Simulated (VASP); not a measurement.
Set up this calculation in VASP 6.6.1, as the native input.

```yaml
Task: single point
Functional: PBEsol
Potentials_or_basis: VASP PAW PBE potentials, release 64 (Mn_pv, Pt)
Cutoff: 500 eV
k_mesh: 7 × 7 × 7
Occupations: fermi-dirac, width 0.1 eV
Spin: collinear spin, ferromagnetic start
Starting_moments: "[5.2, 0.0, 0.0, 0.0] μB"
Dipole_correction: no
Further_INCAR_settings: ALGO = Normal; EDIFF = 1e-06; NBANDS = 34
```

The structure of MnPt3 lies in POSCAR:

```
MnPt3
1.0
    3.9000000000      0.0000000000      0.0000000000
    0.0000000000      3.9000000000      0.0000000000
    0.0000000000      0.0000000000      3.9000000000
Mn Pt
1 3
Direct
    0.0000000000      0.0000000000      0.0000000000
    0.0000000000      0.5000000000      0.5000000000
    0.5000000000      0.0000000000      0.5000000000
    0.5000000000      0.5000000000      0.0000000000
```

The input as run:

INCAR

```
  PREC = Accurate
  ENCUT = 500
  EDIFF = 1E-6
  ISMEAR = -1
  SIGMA = 0.1
  LREAL = False
  LASPH = True
  NELM = 200
  ALGO = Normal
  ISIF = 2
  LWAVE = False
  LCHARG = True
  ISPIN = 2
  MAGMOM = 5.2 0 0 0
  LORBIT = 11
  LMAXMIX = 4
  GGA = PS
  LELF = True
  LVHAR = True
  NBANDS = 34
  GGA_COMPAT = False
```

KPOINTS

```
Automatic mesh
0
Gamma
  7 7 7
```

Potentials or basis: VASP PAW PBE potentials, release 64 (Mn_pv, Pt).

Launch:

```sh
$ cat potpaw_PBE.64/Mn_pv/POTCAR potpaw_PBE.64/Pt/POTCAR > POTCAR
$ mpirun -np 1 vasp_std > vasp.out
```

It gave:

```json
{
  "Pressure": "-5.1 GPa",
  "Net moment": "4.16 μB per cell",
  "Site moments": "Mn +3.71; Pt +0.10 μB",
  "Valence electrons inside the program's atomic spheres": "Mn 11.49; Pt 9.33"
}
```

Caveat: the cell stands under tension; the PAW data sets were made with another functional, which shifts forces and pressure a little.

Wall time 110 s on 1 thread of Intel Xeon 8481C, with other jobs on the host, peak memory 0.2 GiB.
